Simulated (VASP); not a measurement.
# Sr3Hg (Pm-3m) in VASP: notebook

The runs below take Sr3Hg through single point, with PBEsol.

All numbers are computed with VASP 6.6.1; they aren't measurements. Logs are shortened: lines on timing, memory, paths and dates and some standing lists are left out, and cuts for length are marked.

### 1 The cell of the first run

Symmetry: Pm-3m, No. 221, cubic system. Conventional cell: a = 5.586 Å, b = 5.586 Å, c = 5.586 Å, α = 90.00°, β = 90.00°, γ = 90.00°. Within 5.2 Å of Sr (site symmetry 4/mmm) lie 8 Sr at 3.95 Å and 4 Hg at 3.95 Å. Hg (site symmetry m-3m) has 12 Sr at 3.95 Å within 5.2 Å.

### 2 Single point, PBEsol

File INCAR:

```
PREC = Accurate
ENCUT = 520
EDIFF = 1E-6
ISMEAR = -1
SIGMA = 0.1
LREAL = F
LASPH = T
NELM = 100
ALGO = Normal
ISIF = 2
LWAVE = F
LCHARG = F
GGA = PS
NBANDS = 29
```

File KPOINTS:

```
regular mesh
0
Gamma
  4 4 4
```

File POSCAR:

```
Sr3Hg
1.0
    5.5855477933      0.0000000000      0.0000000000
    0.0000000000      5.5855477933      0.0000000000
    0.0000000000      0.0000000000      5.5855477933
Sr Hg
3 1
Direct
    0.5000000000      0.5000000000      0.0000000000
    0.5000000000      0.0000000000      0.5000000000
    0.0000000000      0.5000000000      0.5000000000
    0.0000000000      0.0000000000      0.0000000000
```

Potentials or basis: VASP PAW PBE potentials, release 64 (Sr_sv, Hg).

The run is started by

```
cat potpaw_PBE.64/Sr_sv/POTCAR potpaw_PBE.64/Hg/POTCAR > POTCAR
mpirun -np 1 vasp_std > vasp.out
```

OUTCAR:

```text
PREC = Accurate
   ENCUT = 520
   EDIFF = 1E-6
   ISMEAR = -1
   LREAL = F
   LASPH = T
   NELM = 100
   ISIF = 2
   GGA = PS

 ion  position               nearest neighbor table
   1  0.500  0.500  0.000-   2 3.95   3 3.95   4 3.95   2 3.95   3 3.95   2 3.95   4 3.95   2 3.95
                             3 3.95   4 3.95   3 3.95   4 3.95
   2  0.500  0.000  0.500-   1 3.95   3 3.95   4 3.95   1 3.95   4 3.95   1 3.95   3 3.95   1 3.95
                             3 3.95   4 3.95   4 3.95   3 3.95
   3  0.000  0.500  0.500-   1 3.95   2 3.95   4 3.95   1 3.95   4 3.95   2 3.95   4 3.95   4 3.95
                             1 3.95   2 3.95   1 3.95   2 3.95
   4  0.000  0.000  0.000-   1 3.95   2 3.95   3 3.95   2 3.95   3 3.95   1 3.95   3 3.95   3 3.95
                             1 3.95   2 3.95   2 3.95   1 3.95

  LATTYP: Found a simple cubic cell.
 ALAT       =     5.5855477933

  Lattice vectors:

 A1 = (   5.5855477933,   0.0000000000,   0.0000000000)
 A2 = (   0.0000000000,   5.5855477933,   0.0000000000)
 A3 = (   0.0000000000,   0.0000000000,   5.5855477933)

Analysis of symmetry for initial positions (statically):
=====================================================================
 Subroutine PRICEL returns:
 Original cell was already a primitive cell.

 Routine SETGRP: Setting up the symmetry group for a
 simple cubic supercell.

 Subroutine GETGRP returns: Found 48 space group operations
 (whereof 48 operations were pure point group operations)
 out of a pool of 48 trial point group operations.

The static configuration has the point symmetry O_h .

Analysis of symmetry for dynamics (positions and initial velocities):
=====================================================================
 Subroutine PRICEL returns:
 Original cell was already a primitive cell.

 Routine SETGRP: Setting up the symmetry group for a
 simple cubic supercell.

 Subroutine GETGRP returns: Found 48 space group operations
 (whereof 48 operations were pure point group operations)
 out of a pool of 48 trial point group operations.

The dynamic configuration has the point symmetry O_h .

 Subroutine INISYM returns: Found 48 space group operations
 (whereof 48 operations are pure point group operations),
 and found     1 'primitive' translations

----------------------------------------------------------------------------------------

                                     Primitive cell

  volume of cell :     174.2598

  direct lattice vectors                    reciprocal lattice vectors
     5.585547793  0.000000000  0.000000000     0.179033469  0.000000000  0.000000000
     0.000000000  5.585547793  0.000000000     0.000000000  0.179033469  0.000000000
     0.000000000  0.000000000  5.585547793     0.000000000  0.000000000  0.179033469

  length of vectors
     5.585547793  5.585547793  5.585547793     0.179033469  0.179033469  0.179033469

  position of ions in fractional coordinates (direct lattice)
     0.500000000  0.500000000  0.000000000
     0.500000000  0.000000000  0.500000000
     0.000000000  0.500000000  0.500000000
     0.000000000  0.000000000  0.000000000

  ion indices of the primitive-cell ions
   primitive index   ion index
                 1           1
                 2           2
                 3           3
                 4           4

----------------------------------------------------------------------------------------

 KPOINTS: regular mesh

Automatic generation of k-mesh.
 Grid dimensions read from file:
 generate k-points for:    4    4    4

 Generating k-lattice:

  Cartesian coordinates                     Fractional coordinates (reciprocal lattice)
     0.044758367  0.000000000  0.000000000     0.250000000  0.000000000  0.000000000
     0.000000000  0.044758367  0.000000000     0.000000000  0.250000000  0.000000000
     0.000000000  0.000000000  0.044758367     0.000000000  0.000000000  0.250000000

  Length of vectors
     0.044758367  0.044758367  0.044758367

  Shift w.r.t. Gamma in fractional coordinates (k-lattice)
     0.000000000  0.000000000  0.000000000

 Subroutine IBZKPT returns following result:
 ===========================================

 Found     10 irreducible k-points:

 Following reciprocal coordinates:
            Coordinates               Weight
  0.000000  0.000000  0.000000      1.000000
  0.250000  0.000000  0.000000      6.000000
  0.500000  0.000000  0.000000      3.000000
  0.250000  0.250000  0.000000     12.000000
  0.500000  0.250000  0.000000     12.000000
  0.500000  0.500000  0.000000      3.000000
  0.250000  0.250000  0.250000      8.000000
  0.500000  0.250000  0.250000     12.000000
  0.500000  0.500000  0.250000      6.000000
  0.500000  0.500000  0.500000      1.000000
   k-points           NKPTS =     10   k-points in BZ     NKDIM =     10   number of bands    NBANDS=     29
   number of dos      NEDOS =    301   number of ions     NIONS =      4
   total plane-waves  NPLWV =  74088
   dimension x,y,z NGX =    42 NGY =   42 NGZ =   42
   dimension x,y,z NGXF=    84 NGYF=   84 NGZF=   84
   ions per type =               3   1
   NGX,Y,Z   is equivalent  to a cutoff of  12.50, 12.50, 12.50 a.u.
   NGXF,Y,Z  is equivalent  to a cutoff of  25.00, 25.00, 25.00 a.u.
 SYSTEM =  unknown system
   PREC   = accura    normal or accurate (medium, high low for compatibility)
   ISTART =      0    job   : 0-new  1-cont  2-samecut
   ICHARG =      2    charge: 1-file 2-atom 10-const
   ISPIN  =      1    spin polarized calculation?
   LNONCOLLINEAR =      F non collinear calculations
   LSORBIT =      F    spin-orbit coupling
   LASPH  =      T    aspherical Exc in radial PAW
   ENCUT  =  520.0 eV  38.22 Ry    6.18 a.u.  10.39 10.39 10.39*2*pi/ulx,y,z
   NELM   =    100;   NELMIN=  2; NELMDL= -5     # of ELM steps
   EDIFF  = 0.1E-05   stopping-criterion for ELM
   LREAL  =      F    real-space projection
   EDIFFG = 0.1E-04   stopping-criterion for IOM
   NSW    =      0    number of steps for IOM
   IBRION =     -1    ionic relax: 0-MD 1-quasi-New 2-CG
   NFREE  =      0    steps in history (QN), initial steepest desc. (CG)
   ISIF   =      2    stress and relaxation
   ISYM   =      2    0-nonsym 1-usesym 2-fastsym
   POTIM  = 0.5000    time-step for ionic-motion
   TEBEG  =    0.0;   TEEND  =   0.0 temperature during run
   PSTRESS=    0.0 pullay stress
   NELECT =      42.0000    total number of electrons
   NUPDOWN=      -1.0000    fix difference up-down
   EMIN   =  10.00;   EMAX   =-10.00  energy-range for DOS
   EFERMI =   0.00;   METHOD = LEGACY
   ISMEAR =    -1;   SIGMA  =   0.10  broadening in eV -4-tet -1-fermi 0-gaus
   EFERMI_NEDOS =   21; number of points for ismear=-14 and -15
   IALGO  =     38    algorithm
   IMIX   =      4    mixing-type and parameters
     AMIX     =   0.40;   BMIX     =  1.00
     AMIX_MAG =   1.60;   BMIX_MAG =  1.00
  volume/ion in A,a.u.               =      43.56       293.99
  Fermi-wavevector in a.u.,A,eV,Ry     =   1.018808  1.925267 14.122423  1.037969
  Thomas-Fermi vector in A             =   2.152286
   LORBIT       =      0    0 simple, 1 ext, 2 COOP (PROOUT), +10 PAW based schemes
   GGA     = PS    functional components
   LHFCALC =     F    Hartree Fock is set to
   AEXX    =    0.0000 exact exchange contribution
   IVDW    =     0    specifies the selected vdW correction
   LEPSILON=     F    determine dielectric tensor
   LRPA    =     F    only Hartree local field effects (RPA)
 non-spin polarized calculation
  energy-cutoff  :      520.00
  volume of cell :      174.26
 maximum number of plane-waves:      4713
 NGX is ok and might be reduce to    42
   NGX = 21   NGY = 21   NGZ = 21

 number of electron      42.0000003 magnetization

 Free energy of the ion-electron system (eV)
  ---------------------------------------------------
  ext. energy  EPLUGINS =         0.00000000
  ---------------------------------------------------
  free energy    TOTEN  =        -6.62143089 eV

  energy without entropy =       -6.46044070  energy(sigma->0) =       -6.54093580

 E-fermi :   1.8433     XC(G=0):  -8.1801

 val. band max:        1.8210872492   @ k =   0.2500   0.2500   0.2500
 cond. band min:       1.8598505806   @ k =   0.5000   0.5000   0.2500
 fundamental gap:      0.0387633313
 Fermi energy:         1.8433311448

 k-point     1 :       0.0000    0.0000    0.0000
  band No.  band energies     occupation
      1     -34.5965      2.00000
      2     -34.5568      2.00000
      3     -34.5568      2.00000
      4     -16.7347      2.00000
      5     -16.7347      2.00000
      6     -16.7347      2.00000
[... 21 lines left out ...]
     28       4.0747      0.00000
     29       5.4961      0.00000

 k-point     2 :       0.2500    0.0000    0.0000
  band No.  band energies     occupation
      1     -34.5914      2.00000
      2     -34.5618      2.00000
      3     -34.5567      2.00000
      4     -16.7123      2.00000
      5     -16.7123      2.00000
      6     -16.6984      2.00000
[... 21 lines left out ...]
     28       4.0564      0.00000
     29       5.1063      0.00000

 k-point     3 :       0.5000    0.0000    0.0000
  band No.  band energies     occupation
      1     -34.5832      2.00000
      2     -34.5700      2.00000
      3     -34.5567      2.00000
      4     -16.6818      2.00000
      5     -16.6818      2.00000
      6     -16.6186      2.00000
[... 21 lines left out ...]
     28       4.1881      0.00000
     29       4.7514      0.00000

 k-point     4 :       0.2500    0.2500    0.0000
  band No.  band energies     occupation
      1     -34.5869      2.00000
      2     -34.5633      2.00000
      3     -34.5596      2.00000
      4     -16.7259      2.00000
      5     -16.6883      2.00000
      6     -16.6476      2.00000
[... 21 lines left out ...]
     28       4.5052      0.00000
     29       4.6396      0.00000

 k-point     5 :       0.5000    0.2500    0.0000
  band No.  band energies     occupation
      1     -34.5793      2.00000
      2     -34.5699      2.00000
      3     -34.5605      2.00000
      4     -16.6974      2.00000
      5     -16.6790      2.00000
      6     -16.6532      2.00000
[... 21 lines left out ...]
     28       4.2441      0.00000
     29       4.3675      0.00000

 k-point     6 :       0.5000    0.5000    0.0000
  band No.  band energies     occupation
      1     -34.5699      2.00000
      2     -34.5699      2.00000
      3     -34.5699      2.00000
      4     -16.7134      2.00000
      5     -16.7103      2.00000
      6     -16.5916      2.00000
[... 21 lines left out ...]
     28       4.3686      0.00000
     29       4.9194      0.00000

 k-point     7 :       0.2500    0.2500    0.2500
  band No.  band energies     occupation
      1     -34.5832      2.00000
      2     -34.5633      2.00000
      3     -34.5633      2.00000
      4     -16.7567      2.00000
      5     -16.6590      2.00000
      6     -16.6590      2.00000
[... 21 lines left out ...]
     28       4.6087      0.00000
     29       5.1194      0.00000

 k-point     8 :       0.5000    0.2500    0.2500
  band No.  band energies     occupation
      1     -34.5765      2.00000
      2     -34.5699      2.00000
      3     -34.5633      2.00000
      4     -16.7564      2.00000
      5     -16.6833      2.00000
      6     -16.6696      2.00000
[... 21 lines left out ...]
     28       4.7575      0.00000
     29       4.8604      0.00000

 k-point     9 :       0.5000    0.5000    0.2500
  band No.  band energies     occupation
      1     -34.5698      2.00000
      2     -34.5698      2.00000
      3     -34.5698      2.00000
      4     -16.7841      2.00000
      5     -16.7124      2.00000
      6     -16.6756      2.00000
[... 21 lines left out ...]
     28       4.5091      0.00000
     29       4.8203      0.00000

 k-point    10 :       0.5000    0.5000    0.5000
  band No.  band energies     occupation
      1     -34.5698      2.00000
      2     -34.5698      2.00000
      3     -34.5698      2.00000
      4     -16.8302      2.00000
      5     -16.7115      2.00000
      6     -16.7115      2.00000
[... 21 lines left out ...]
     28       4.2221      0.00000
     29       5.0940      0.00000

------------------------ aborting loop because EDIFF is reached ----------------------------------------

  FORCE on cell =-STRESS in cart. coord.  units (eV):
  Direction    XX          YY          ZZ          XY          YZ          ZX
  --------------------------------------------------------------------------------------
  -------------------------------------------------------------------------------------
  Total       -1.8651256     -1.8651256     -1.8651256     -0.0000000     -0.0000000     -0.0000000
  in kB      -17.1483108    -17.1483108    -17.1483108     -0.0000000     -0.0000000     -0.0000000
  external PRESSURE =     -17.1483108 kB  Pullay stress =       0.0000000 kB

 VOLUME and BASIS-vectors are now :
 -----------------------------------------------------------------------------
  energy-cutoff  :      520.00
  volume of cell :      174.26
      direct lattice vectors                 reciprocal lattice vectors
     5.585547793  0.000000000  0.000000000     0.179033469  0.000000000  0.000000000
     0.000000000  5.585547793  0.000000000     0.000000000  0.179033469  0.000000000
     0.000000000  0.000000000  5.585547793     0.000000000  0.000000000  0.179033469

 POSITION                                       TOTAL-FORCE (eV/Angst)
 -----------------------------------------------------------------------------------
      2.79277      2.79277      0.00000         0.000000      0.000000      0.000000
      2.79277      0.00000      2.79277         0.000000      0.000000      0.000000
      0.00000      2.79277      2.79277         0.000000      0.000000      0.000000
      0.00000      0.00000      0.00000         0.000000      0.000000      0.000000
 -----------------------------------------------------------------------------------
    total drift:                                0.000000     -0.000000     -0.000000

  FREE ENERGIE OF THE ION-ELECTRON SYSTEM (eV)
  ---------------------------------------------------
  free  energy   TOTEN  =        -6.6214308946 eV

  energy  without entropy=       -6.4604406982  energy(sigma->0) =       -6.54093580
```

Run time: 66 s. Hardware: 1 thread of AMD EPYC 7R13, shared host; peak memory 0.24 GiB.

Results:

```yaml
Free_energy: -6.6214 eV
Pressure: -1.7 GPa
Band_gap_on_the_k_mesh: zero (bands 21 and 22 overlap by 0.58 eV)
```

Levels at points of the mesh, in eV from the Fermi level:
| k point | band 17 | band 18 | band 19 | band 20 | band 21 | band 22 | band 23 | band 24 | band 25 | band 26 |
| --- | --- | --- | --- | --- | --- | --- | --- | --- | --- | --- |
| (0.00, 0.00, 0.00) | -6.68 | -5.29 | -1.87 | 0.27 | 0.27 | 0.80 | 0.80 | 0.80 | 0.96 | 0.96 |
| (0.50, 0.00, 0.00) | -6.65 | -4.61 | -2.62 | -0.30 | 0.23 | 0.23 | 1.06 | 1.17 | 1.31 | 1.57 |
| (0.50, 0.50, 0.00) | -6.62 | -4.30 | -1.55 | -1.55 | -0.88 | 0.21 | 0.98 | 1.23 | 1.23 | 1.94 |
| (0.50, 0.50, 0.50) | -6.63 | -4.33 | -0.60 | -0.60 | -0.60 | -0.15 | -0.15 | -0.15 | 0.50 | 2.38 |

Caveat: the PAW data sets were made with another functional, which shifts forces and pressure a little; spin-orbit coupling is left out, which moves the levels of the heavy elements.

### 3 Single point, PBEsol

This run uses another cell than the first one, of 44.40 Å³/atom.

File INCAR:

```
  ALGO = Normal
  EDIFF = 1E-6
  ENCUT = 520
  GGA = PS
  ISIF = 2
  ISMEAR = -1
  LASPH = True
  LCHARG = False
  LREAL = False
  LWAVE = False
  NBANDS = 29
  NELM = 100
  PREC = Accurate
  SIGMA = 0.1
```

File KPOINTS:

```
k-points
0
Gamma
  4 4 4
```

File POSCAR:

```
Sr3Hg
1.0
    5.6211254900      0.0000000000      0.0000000000
    0.0000000000      5.6211254900      0.0000000000
    0.0000000000      0.0000000000      5.6211254900
Sr Hg
3 1
Direct
    0.5000000000      0.5000000000      0.0000000000
    0.5000000000      0.0000000000      0.5000000000
    0.0000000000      0.5000000000      0.5000000000
    0.0000000000      0.0000000000      0.0000000000
```

Potentials or basis: VASP PAW PBE potentials, release 64 (Sr_sv, Hg).

The run is started by

```
cat potpaw_PBE.64/Sr_sv/POTCAR potpaw_PBE.64/Hg/POTCAR > POTCAR
mpirun -np 1 vasp_std > vasp.out
```

Wall time 78 s (1 thread of AMD EPYC 7R13, shared host); peak memory 0.24 GiB.

It converged, with:

```
Free energy            : -6.5840 eV
Pressure               : -1.9 GPa
Band gap on the k mesh : zero (bands 21 and 22 overlap by 0.59 eV)
```

Levels at points of the mesh, in eV from the Fermi level:
```
           k point  band 19  band 20  band 21  band 22  band 23  band 24
(0.00, 0.00, 0.00)    -1.86     0.26     0.26     0.80     0.80     0.80
(0.50, 0.00, 0.00)    -2.61    -0.28     0.24     0.24     1.06     1.09
(0.50, 0.50, 0.00)    -1.54    -1.54    -0.91     0.22     0.96     1.22
(0.50, 0.50, 0.50)    -0.61    -0.61    -0.61    -0.16    -0.16    -0.16
```

Caveat: the PAW data sets were made with another functional, which shifts forces and pressure a little; spin-orbit coupling is left out, which moves the levels of the heavy elements.
